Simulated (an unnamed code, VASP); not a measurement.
# EuTiO3: VASP beside the unnamed code, part 3 of 3

Wanted: the spread between two codes on one cell, functional and k mesh. The cell is taken from a series of VASP runs on this material, whose earlier steps may have relaxed, scaled or displaced it; both programs get it as it stands.

VASP 6.6.1 and the unnamed code.

So far. Step 4 (Side by side): The walks stopped with 0.00 GPa left in the unnamed code and -0.02 GPa in VASP; each walk ends within a tolerance, so the volume difference is uncertain by about these residues over the bulk modulus, most in soft cells.

### 5. VASP: zone-centre phonons, PBEsol, DFT+U

Level of this step: PBEsol, DFT+U (Eu f 6 eV, Ti d 4 eV), spin-polarised from a ferromagnetic start; plane waves and PAW (Eu, Ti_sv, O) (VASP).

Second derivatives magnify differences that forces hide, and they need a tight electronic threshold. The cell compared in this pair holds 60.18 Å³, against 59.55 Å³ for the pair before.

INCAR

```
SYSTEM = EuTiO3
PREC = Accurate
ENCUT = 520
EDIFF = 1E-08
NELM = 150
ISMEAR = 0
SIGMA = 0.03
LREAL = .FALSE.
ALGO = Normal
GGA = PS
NBANDS = 32
ISPIN = 2
MAGMOM = 7 1 0 0 0
LDAU = .TRUE.
LDAUTYPE = 2
LDAUL = 3 2 -1
LDAUU = 6 4 0
LDAUJ = 0 0 0
LDAUPRINT = 1
LASPH = .TRUE.
LMAXMIX = 6
AMIX = 0.2
BMIX = 1E-04
AMIX_MAG = 0.8
BMIX_MAG = 1E-04
LORBIT = 11
LWAVE = .FALSE.
LCHARG = .FALSE.
KPAR = 4
IBRION = 6
NFREE = 2
POTIM = 0.015
NSW = 1
ISIF = 2
```

POSCAR

```
EuTiO3
1.0
    3.9187321715      0.0000000000      0.0000000000
    0.0000000000      3.9187321715      0.0000000000
    0.0000000000      0.0000000000      3.9187321715
Eu Ti O
1 1 3
Direct
    0.0000000000      0.0000000000      0.0000000000
    0.5000000000      0.5000000000      0.5000000000
    0.5000000000      0.0000000000      0.5000000000
    0.0000000000      0.5000000000      0.5000000000
    0.5000000000      0.5000000000      0.0000000000
```

KPOINTS

```
Automatic mesh
0
Gamma
6 6 6
0 0 0
```

PAW data sets: Eu, Ti_sv and O (PBE family, release 64).

Started as:

```sh
mpirun -np 4 vasp_std
```

Numbers of over 12 decimals in the logs are rounded to 6 here.

Log:

```text
[banner, memory and clock lines left out]
running    4 mpi-ranks, on    1 nodes
[...]
[... a notice as in an earlier step ...]

 LDA part: xc-table for (Slater+PW92), standard interpolation
 POSCAR, INCAR and KPOINTS ok, starting setup
[...]
entering main loop
       N       E                     dE             d eps       ncg     rms          rms(c)
DAV:   1     0.465376584401E+03    0.46538E+03   -0.21297E+04  3792   0.592E+03
DAV:   2     0.258194457552E+02   -0.43956E+03   -0.38370E+03  3736   0.827E+02
DAV:   3    -0.447907625655E+02   -0.70610E+02   -0.69639E+02  4288   0.215E+02
DAV:   4    -0.512178280498E+02   -0.64271E+01   -0.64123E+01  5000   0.493E+01
[...]
DAV:  22    -0.482552264099E+02   -0.13990E-06   -0.90577E-07  4480   0.828E-03    0.674E-03
DAV:  23    -0.482552264316E+02   -0.21626E-07   -0.14676E-07  3448   0.232E-03    0.698E-03
DAV:  24    -0.482552264391E+02   -0.75470E-08   -0.55634E-08  2472   0.195E-03
   1 F= -.48255226E+02 E0= -.48255226E+02  d E =-.470258E-12  mag=     7.0000
[... from here on, the cycles between the ionic steps are left out ...]
   2 F= -.48254931E+02 E0= -.48254931E+02  d E =-.480411E-12  mag=     7.0000
   3 F= -.48254931E+02 E0= -.48254931E+02  d E =-.479891E-12  mag=     7.0000
   4 F= -.48254259E+02 E0= -.48254259E+02  d E =-.364680E-12  mag=     7.0000
   5 F= -.48254259E+02 E0= -.48254259E+02  d E =-.366386E-12  mag=     7.0000
   6 F= -.48254817E+02 E0= -.48254817E+02  d E =-.472355E-12  mag=     7.0000
   7 F= -.48254817E+02 E0= -.48254817E+02  d E =-.473358E-12  mag=     7.0000
   8 F= -.48253438E+02 E0= -.48253438E+02  d E =-.387463E-12  mag=     7.0000
   9 F= -.48253438E+02 E0= -.48253438E+02  d E =-.386730E-12  mag=     7.0000
 Finite differences progress:
  Degree of freedom:   4/  4
  Displacement:        2/  2
  Total:               8/  8
```

Hardware: 4 MPI ranks of AMD EPYC 7R43 (Zen 3), shared host.

From OUTCAR (step 5):

```text
  FREE ENERGIE OF THE ION-ELECTRON SYSTEM (eV)
  ---------------------------------------------------
  free  energy   TOTEN  =       -48.2534379310 eV

  energy  without entropy=      -48.2534379310  energy(sigma->0) =      -48.25343793

[... 2 parts as in an earlier step ...]
```

DFT+U on an f shell has many metastable occupations, and no search among them was made.

### 6. The unnamed code: zone-centre phonons, PBEsol, DFT+U

The same cell, functional, mesh and smearing now go to the unnamed code, which takes its cutoff from its data sets.

The cell is taken from a series of VASP runs on this material, whose earlier steps may have relaxed, scaled or displaced it; both programs get it as it stands.

input.yaml

```yaml
crystal:
  lattice:
    - [3.9187321715, 0.0, 0.0]
    - [0.0, 3.9187321715, 0.0]
    - [0.0, 0.0, 3.9187321715]
  atoms:
    - { symbol: Eu, position: [0.0, 0.0, 0.0], spin: 7.0 }
    - { symbol: Ti, position: [0.5, 0.5, 0.5], spin: 1.0 }
    - { symbol: O, position: [0.5, 0.0, 0.5] }
    - { symbol: O, position: [0.0, 0.5, 0.5] }
    - { symbol: O, position: [0.5, 0.5, 0.0] }
hamiltonian:
  xc: pbesol
  pseudopotentials: { kind: paw }
  hubbard:
    sites:
      - { species: Eu, l: f, u_eff: 6.0 }
      - { species: Ti, l: d, u_eff: 4.0 }
magnetization:
  spin_polarized: true
kpoints:
  mp_grid: { grid: [6, 6, 6] }
scf:
  occupations: { method: gaussian, width: 0.03 }
phonons:
  method: dfpt
  qpoints: [[0, 0, 0]]
```

Started as:

```sh
dft run input.yaml --threads 4 --pin off --max-ram 9216MiB --backend cpu --events-out ev --progress --plain --runs-dir out
```

Log:

```text
[...]
Crystal: 5 atoms, lattice volume = 60.178 Å³
Basis set: ecut = 420 eV, 1189 PW (Γ), exchange–correlation on 54×54×54 points (8 copies of the dense FFT grid, shifted against one another)
Bands: 33, of which v1, the nominal top of the filled ones, is band 24 counted from 1 (23 counted from 0)
Symmetry: 48 space group operations
[...]
k-points: 20 of 216
[...]
non-analytic LO–TO correction: not included (Born effective charges unavailable; polar crystals: no LO–TO splitting at Γ)
--- Phonons (arbitrary-q DFPT): 1 explicit q-point ---
  q = [0, 0, 0] (of the zone-centre solve; hermiticity 8.08e-8, symmetrization 3.56e-12): 0.00 0.00 0.00 60.11 60.11 60.11 176.95 176.95 176.95 217.89 217.89 217.89 523.16 523.16 523.16
  sum rule: each row above includes the acoustic sum rule's correction from the zone centre's row sums; it moved no ω² by more than (0.89 cm⁻¹)²
[key lines of the parts left out:]
SCF converged after 5 iterations
Magnetization: 7.0000 μB (27.0000 up, 20.0000 down)
Free energy (F): -12825.538801 eV
Fermi energy:    13.131048 eV
```

Run time: 54 s. Hardware: 4 threads of Arm Neoverse N1, shared host; peak memory 1.4 GiB; 3.1 min of CPU time.

### 7. Differences

What differs besides the data sets and the points named for the pairs above, as far as they apply: VASP uses finite displacements, the unnamed code perturbation theory. Total energies have different zeros and are not compared.

Both answers:

```tsv
quantity	unnamed code	VASP	difference
optical mode 1 to 3 (cm⁻¹)	60.1	88.7	-32.25 %
optical mode 4 to 6 (cm⁻¹)	176.9	217.8	-18.75 %
optical mode 7 to 9 (cm⁻¹)	217.9	244.7	-10.95 %
optical mode 10 to 12 (cm⁻¹)	523.2	576.7	-9.29 %
```

Modes are paired by rising frequency and degeneracy, not by their patterns, so a pair may still set unlike modes beside each other.

### 8. Results

```json
{
 "difference in volume (relaxation of cell and atoms, PBEsol, DFT+U)": "-1.4 %",
 "r.m.s. difference of the optical zone-centre modes, each program's sorted by frequency (zone-centre phonons, PBEsol, DFT+U)": "39 cm⁻¹",
 "difference in optical mode 1 to 3 (zone-centre phonons, PBEsol, DFT+U)": "-32.2 %"
}
```

In words: The difference in volume is -1.4 % (relaxation of cell and atoms, PBEsol, DFT+U). Among the rows given in per cent, the largest difference of the zone-centre phonons, PBEsol, DFT+U pair is in optical mode 1 to 3, -32.2 %. How closely two codes agree says nothing of how well the functional describes the real material.

[Lines on the potential files, build, host, timing and source positions are cut from VASP's logs without a mark.]

[Logs are printed without paths, hosts, clocks, repeated set-up lines and the standing remarks that a program may print on its own settings, such as how far it seeks lower states.]

[Hosts, paths, dates, database ids (printed as entryN), source tags and the programs' standing remarks are cut or masked in the printed files.]
